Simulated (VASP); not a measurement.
# TaSnO3 (P4/mmm) in VASP: single point with r2SCAN

Aim: the single point of TaSnO3 with r2SCAN.

All numbers are computed with VASP 6.6.1; they aren't measurements. Logs are shortened: lines on timing, memory, paths and dates and some standing lists are left out, and cuts for length are marked.

## 1. The cell of the first run

Symmetry: P4/mmm, No. 123, tetragonal system. The conventional cell has a = 3.880 Å, b = 3.880 Å, c = 3.958 Å, α = 90.00°, β = 90.00°, γ = 90.00°. Ta (site symmetry 4/mmm) has 6 O at 1.94 to 1.98 Å within 2.6 Å. Sn (site symmetry 4/mmm) has 12 O at 2.74 to 2.77 Å and 8 Ta at 3.38 Å within 3.6 Å. O (site symmetry 4/mmm) has 2 Ta at 1.98 Å within 2.6 Å. O (site symmetry mmm) has 2 Ta at 1.94 Å within 2.6 Å.

## 2. Single point, r2SCAN (strain +0.0200 x Voigt [1, 0, 0, 0, 0, 0])

POSCAR reads:

```
TaSnO3
1.0
    3.9576000000      0.0000000000      0.0000000000
    0.0000000000      3.8800000000      0.0000000000
    0.0000000000      0.0000000000      3.8800000000
Ta Sn O
1 1 3
Direct
    0.5000000000      0.5000000000      0.5000000000
    0.0000000000      0.0000000000      0.0000000000
    0.0000000000      0.5000000000      0.5000000000
    0.5000000000      0.0000000000      0.5000000000
    0.5000000000      0.5000000000      0.0000000000
```

INCAR.step1 reads:

```
SYSTEM = TaSnO3
PREC = Accurate
ENCUT = 520
ISMEAR = 0
SIGMA = 0.15
LREAL = .FALSE.
LASPH = .TRUE.
NELM = 60
NBANDS = 30
GGA = PE
ALGO = Normal
EDIFF = 1E-4
LWAVE = .TRUE.
LCHARG = .FALSE.
```

INCAR.step2 reads:

```
SYSTEM = TaSnO3
PREC = Accurate
ENCUT = 520
EDIFF = 1E-6
ISMEAR = 0
SIGMA = 0.15
LREAL = .FALSE.
LASPH = .TRUE.
NELM = 60
ALGO = Normal
ISIF = 2
LWAVE = .FALSE.
LCHARG = .FALSE.
METAGGA = R2SCAN
LMIXTAU = .TRUE.
NBANDS = 30
ISTART = 1
```

KPOINTS reads:

```
Automatic mesh
0
G
  12 12 12
  0 0 0
```

Potentials or basis: VASP PAW PBE potentials, release 64 (Ta_pv, Sn_d, O).

Command:

```bash
$ cat potpaw_PBE.64/Ta_pv/POTCAR potpaw_PBE.64/Sn_d/POTCAR potpaw_PBE.64/O/POTCAR > POTCAR
$ cp INCAR.step1 INCAR
$ mpirun -np 1 vasp_std > vasp.out
$ cp INCAR.step2 INCAR
$ mpirun -np 1 vasp_std > vasp.out
```

OUTCAR:

```text
SYSTEM = TaSnO3
   PREC = Accurate
   ENCUT = 520
   EDIFF = 1E-6
   ISMEAR = 0
   LREAL = .FALSE.
   LASPH = .TRUE.
   NELM = 60
   ISIF = 2
   METAGGA = R2SCAN
   ISTART = 1

 ion  position               nearest neighbor table
   1  0.500  0.500  0.500-   4 1.94   5 1.94   5 1.94   4 1.94   3 1.98   3 1.98   2 3.38   2 3.38
                             2 3.38   2 3.38   2 3.38   2 3.38   2 3.38   2 3.38
   2  0.000  0.000  0.000-   3 2.74   3 2.74   3 2.74   3 2.74   4 2.77   5 2.77   5 2.77   4 2.77
                             4 2.77   5 2.77   4 2.77   5 2.77   1 3.38   1 3.38   1 3.38   1 3.38
   3  0.000  0.500  0.500-   1 1.98   1 1.98   2 2.74   2 2.74   2 2.74   2 2.74
   4  0.500  0.000  0.500-   1 1.94   1 1.94   2 2.77   2 2.77   2 2.77   2 2.77
   5  0.500  0.500  0.000-   1 1.94   1 1.94   2 2.77   2 2.77   2 2.77   2 2.77

  LATTYP: Found a simple tetragonal cell.
 ALAT       =     3.8800000000
 C/A-ratio  =     1.0200000000

  Lattice vectors:

 A1 = (   0.0000000000,   3.8800000000,   0.0000000000)
 A2 = (   0.0000000000,   0.0000000000,   3.8800000000)
 A3 = (   3.9576000000,   0.0000000000,   0.0000000000)

Analysis of symmetry for initial positions (statically):
=====================================================================
 Subroutine PRICEL returns:
 Original cell was already a primitive cell.

 Routine SETGRP: Setting up the symmetry group for a
 simple tetragonal supercell.

 Subroutine GETGRP returns: Found 16 space group operations
 (whereof 16 operations were pure point group operations)
 out of a pool of 16 trial point group operations.

The static configuration has the point symmetry D_4h.

Analysis of symmetry for dynamics (positions and initial velocities):
=====================================================================
 Subroutine PRICEL returns:
 Original cell was already a primitive cell.

 Routine SETGRP: Setting up the symmetry group for a
 simple tetragonal supercell.

 Subroutine GETGRP returns: Found 16 space group operations
 (whereof 16 operations were pure point group operations)
 out of a pool of 16 trial point group operations.

The dynamic configuration has the point symmetry D_4h.

 Subroutine INISYM returns: Found 16 space group operations
 (whereof 16 operations are pure point group operations),
 and found     1 'primitive' translations

----------------------------------------------------------------------------------------

                                     Primitive cell

  volume of cell :      59.5793

  direct lattice vectors                    reciprocal lattice vectors
     3.957600000  0.000000000  0.000000000     0.252678391  0.000000000  0.000000000
     0.000000000  3.880000000  0.000000000     0.000000000  0.257731959  0.000000000
     0.000000000  0.000000000  3.880000000     0.000000000  0.000000000  0.257731959

  length of vectors
     3.957600000  3.880000000  3.880000000     0.252678391  0.257731959  0.257731959

  position of ions in fractional coordinates (direct lattice)
     0.500000000  0.500000000  0.500000000
     0.000000000  0.000000000  0.000000000
     0.000000000  0.500000000  0.500000000
     0.500000000  0.000000000  0.500000000
     0.500000000  0.500000000  0.000000000

  ion indices of the primitive-cell ions
   primitive index   ion index
                 1           1
                 2           2
                 3           3
                 4           4
                 5           5

----------------------------------------------------------------------------------------

 KPOINTS: Automatic mesh

Automatic generation of k-mesh.
 Grid dimensions read from file:
 generate k-points for:   12   12   12

 Generating k-lattice:

  Cartesian coordinates                     Fractional coordinates (reciprocal lattice)
     0.021056533  0.000000000  0.000000000     0.083333333  0.000000000  0.000000000
     0.000000000  0.021477663  0.000000000     0.000000000  0.083333333  0.000000000
     0.000000000  0.000000000  0.021477663     0.000000000  0.000000000  0.083333333

  Length of vectors
     0.021056533  0.021477663  0.021477663

  Shift w.r.t. Gamma in fractional coordinates (k-lattice)
     0.000000000  0.000000000  0.000000000

 Subroutine IBZKPT returns following result:
 ===========================================

 Found    196 irreducible k-points:

 Following reciprocal coordinates:
            Coordinates               Weight
  0.000000  0.000000  0.000000      1.000000
  0.083333  0.000000  0.000000      2.000000
  0.166667  0.000000  0.000000      2.000000
  0.250000  0.000000  0.000000      2.000000
  0.333333  0.000000  0.000000      2.000000
  0.416667  0.000000  0.000000      2.000000
[... 16 lines left out ...]
  0.083333  0.250000  0.000000      8.000000
  0.166667  0.250000  0.000000      8.000000
 [... further k-points ...]
   k-points           NKPTS =    196   k-points in BZ     NKDIM =    196   number of bands    NBANDS=     30
   number of dos      NEDOS =    301   number of ions     NIONS =      5
   total plane-waves  NPLWV =  27000
   dimension x,y,z NGX =    30 NGY =   30 NGZ =   30
   dimension x,y,z NGXF=    60 NGYF=   60 NGZF=   60
   ions per type =               1   1   3
   NGX,Y,Z   is equivalent  to a cutoff of  12.60, 12.85, 12.85 a.u.
   NGXF,Y,Z  is equivalent  to a cutoff of  25.20, 25.71, 25.71 a.u.
 SYSTEM =  TaSnO3
   PREC   = accura    normal or accurate (medium, high low for compatibility)
   ISTART =      1    job   : 0-new  1-cont  2-samecut
   ICHARG =      0    charge: 1-file 2-atom 10-const
   ISPIN  =      1    spin polarized calculation?
   LNONCOLLINEAR =      F non collinear calculations
   LSORBIT =      F    spin-orbit coupling
   LASPH  =      T    aspherical Exc in radial PAW
   ENCUT  =  520.0 eV  38.22 Ry    6.18 a.u.   7.36  7.21  7.21*2*pi/ulx,y,z
   NELM   =     60;   NELMIN=  2; NELMDL=  0     # of ELM steps
   EDIFF  = 0.1E-05   stopping-criterion for ELM
   LREAL  =      F    real-space projection
   EDIFFG = 0.1E-04   stopping-criterion for IOM
   NSW    =      0    number of steps for IOM
   IBRION =     -1    ionic relax: 0-MD 1-quasi-New 2-CG
   NFREE  =      0    steps in history (QN), initial steepest desc. (CG)
   ISIF   =      2    stress and relaxation
   ISYM   =      2    0-nonsym 1-usesym 2-fastsym
   POTIM  = 0.5000    time-step for ionic-motion
   TEBEG  =    0.0;   TEEND  =   0.0 temperature during run
   PSTRESS=    0.0 pullay stress
   NELECT =      43.0000    total number of electrons
   NUPDOWN=      -1.0000    fix difference up-down
   EMIN   =  10.00;   EMAX   =-10.00  energy-range for DOS
   EFERMI =   0.00;   METHOD = LEGACY
   ISMEAR =     0;   SIGMA  =   0.15  broadening in eV -4-tet -1-fermi 0-gaus
   EFERMI_NEDOS =   21; number of points for ismear=-14 and -15
   IALGO  =     38    algorithm
   IMIX   =      4    mixing-type and parameters
     AMIX     =   0.40;   BMIX     =  1.00
     AMIX_MAG =   1.60;   BMIX_MAG =  1.00
  volume/ion in A,a.u.               =      11.92        80.41
  Fermi-wavevector in a.u.,A,eV,Ry     =   1.468473  2.775011 29.339766  2.156412
  Thomas-Fermi vector in A             =   2.583966
   LORBIT       =      0    0 simple, 1 ext, 2 COOP (PROOUT), +10 PAW based schemes
   METAGGA = R2SCAN    functional components
   LHFCALC =     F    Hartree Fock is set to
   AEXX    =    0.0000 exact exchange contribution
   IVDW    =     0    specifies the selected vdW correction
   LEPSILON=     F    determine dielectric tensor
   LRPA    =     F    only Hartree local field effects (RPA)
 non-spin polarized calculation
 Gauss-broadening in eV      SIGMA  =   0.15
  energy-cutoff  :      520.00
  volume of cell :       59.58
 maximum number of plane-waves:      1622
 NGX is ok and might be reduce to    30
   NGX = 15   NGY = 15   NGZ = 15

 number of electron      42.9999998 magnetization

 Free energy of the ion-electron system (eV)
  ---------------------------------------------------
  ext. energy  EPLUGINS =         0.00000000
  ---------------------------------------------------
  free energy    TOTEN  =      -101.02858372 eV

  energy without entropy =     -101.00087752  energy(sigma->0) =     -101.01473062

 E-fermi :   9.4302     XC(G=0): -12.6848

 val. band max:        9.4289764341   @ k =   0.0000   0.4167   0.1667
 cond. band min:       9.4310785732   @ k =   0.0000   0.4167   0.1667
 fundamental gap:      0.0021021391
 Fermi energy:         9.4302025597

 k-point     1 :       0.0000    0.0000    0.0000
  band No.  band energies     occupation
      1     -28.5889      2.00000
      2     -28.5889      2.00000
      3     -28.5349      2.00000
      4     -14.8728      2.00000
      5     -14.8633      2.00000
      6     -14.7833      2.00000
[... 22 lines left out ...]
     29      14.0697      0.00000
     30      15.4630      0.00000

 k-point     2 :       0.0833    0.0000    0.0000
  band No.  band energies     occupation
      1     -28.5886      2.00000
      2     -28.5886      2.00000
      3     -28.5446      2.00000
      4     -14.8681      2.00000
      5     -14.8598      2.00000
      6     -14.7841      2.00000
[... 22 lines left out ...]
     29      14.0760      0.00000
     30      15.5714      0.00000

 k-point     3 :       0.1667    0.0000    0.0000
  band No.  band energies     occupation
      1     -28.5878      2.00000
      2     -28.5878      2.00000
      3     -28.5710      2.00000
      4     -14.8556      2.00000
      5     -14.8500      2.00000
      6     -14.7863      2.00000
[... 22 lines left out ...]
     29      14.8156      0.00000
     30      15.8831      0.00000

 k-point     4 :       0.2500    0.0000    0.0000
  band No.  band energies     occupation
      1     -28.6066      2.00000
      2     -28.5866      2.00000
      3     -28.5866      2.00000
      4     -14.8389      2.00000
      5     -14.8366      2.00000
      6     -14.7893      2.00000
[... 616 lines left out ...]
     29      15.8389      0.00000
     30      16.4903      0.00000

 k-point    23 :       0.0833    0.2500    0.0000
  band No.  band energies     occupation
      1     -28.6794      2.00000
      2     -28.5855      2.00000
      3     -28.5414      2.00000
      4     -14.8401      2.00000
      5     -14.8252      2.00000
      6     -14.7954      2.00000
[... 22 lines left out ...]
     29      15.9364      0.00000
     30      16.6980      0.00000

 k-point    24 :       0.1667    0.2500    0.0000
  band No.  band energies     occupation
      1     -28.6784      2.00000
      2     -28.5847      2.00000
      3     -28.5676      2.00000
      4     -14.8369      2.00000
      5     -14.8197      2.00000
      6     -14.8046      2.00000
[... 22 lines left out ...]
     29      16.3118      0.00000
     30      17.1116      0.00000

 [... further k-points ...]

------------------------ aborting loop because EDIFF is reached ----------------------------------------

  FORCE on cell =-STRESS in cart. coord.  units (eV):
  Direction    XX          YY          ZZ          XY          YZ          ZX
  --------------------------------------------------------------------------------------
  -------------------------------------------------------------------------------------
  Total        8.2739008     11.1777610     11.1777610     -0.0000000      0.0000000      0.0000000
  in kB      222.4977089    300.5869023    300.5869023     -0.0000000      0.0000000      0.0000000
  external PRESSURE =     274.5571711 kB  Pullay stress =       0.0000000 kB

 VOLUME and BASIS-vectors are now :
 -----------------------------------------------------------------------------
  energy-cutoff  :      520.00
  volume of cell :       59.58
      direct lattice vectors                 reciprocal lattice vectors
     3.957600000  0.000000000  0.000000000     0.252678391  0.000000000  0.000000000
     0.000000000  3.880000000  0.000000000     0.000000000  0.257731959  0.000000000
     0.000000000  0.000000000  3.880000000     0.000000000  0.000000000  0.257731959

 POSITION                                       TOTAL-FORCE (eV/Angst)
 -----------------------------------------------------------------------------------
      1.97880      1.94000      1.94000         0.000000      0.000000      0.000000
      0.00000      0.00000      0.00000         0.000000      0.000000      0.000000
      0.00000      1.94000      1.94000         0.000000      0.000000      0.000000
      1.97880      0.00000      1.94000         0.000000      0.000000      0.000000
      1.97880      1.94000      0.00000         0.000000      0.000000      0.000000
 -----------------------------------------------------------------------------------
    total drift:                                0.000000      0.000000     -0.000000

  FREE ENERGIE OF THE ION-ELECTRON SYSTEM (eV)
  ---------------------------------------------------
  free  energy   TOTEN  =      -101.0285837195 eV

  energy  without entropy=     -101.0008775214  energy(sigma->0) =     -101.01473062
```

Run time: 27 min. Hardware: 1 thread of Intel Xeon 8259CL, shared host; peak memory 0.43 GiB.

Results:

| Item | Value |
| --- | --- |
| Free energy | -101.0286 eV |
| Pressure | 27.5 GPa |
| Band gap on the k mesh | zero (an odd number of electrons rules out a gap without spin polarisation) |

Stress tensor (GPa, compression positive):
```
22.25  0.00  0.00
 0.00 30.06  0.00
 0.00  0.00 30.06
```

Caveat: the cell differs from its parent crystal (strain +0.0200 x Voigt [1, 0, 0, 0, 0, 0]); the stress differs along the axes, from 22 to 30 GPa; the PAW data sets were made with another functional, which shifts forces and pressure a little; spin-orbit coupling is left out, which moves the levels of the heavy elements; an odd number of electrons without spin polarisation forces a metal; a magnetic or distorted state may lie lower.
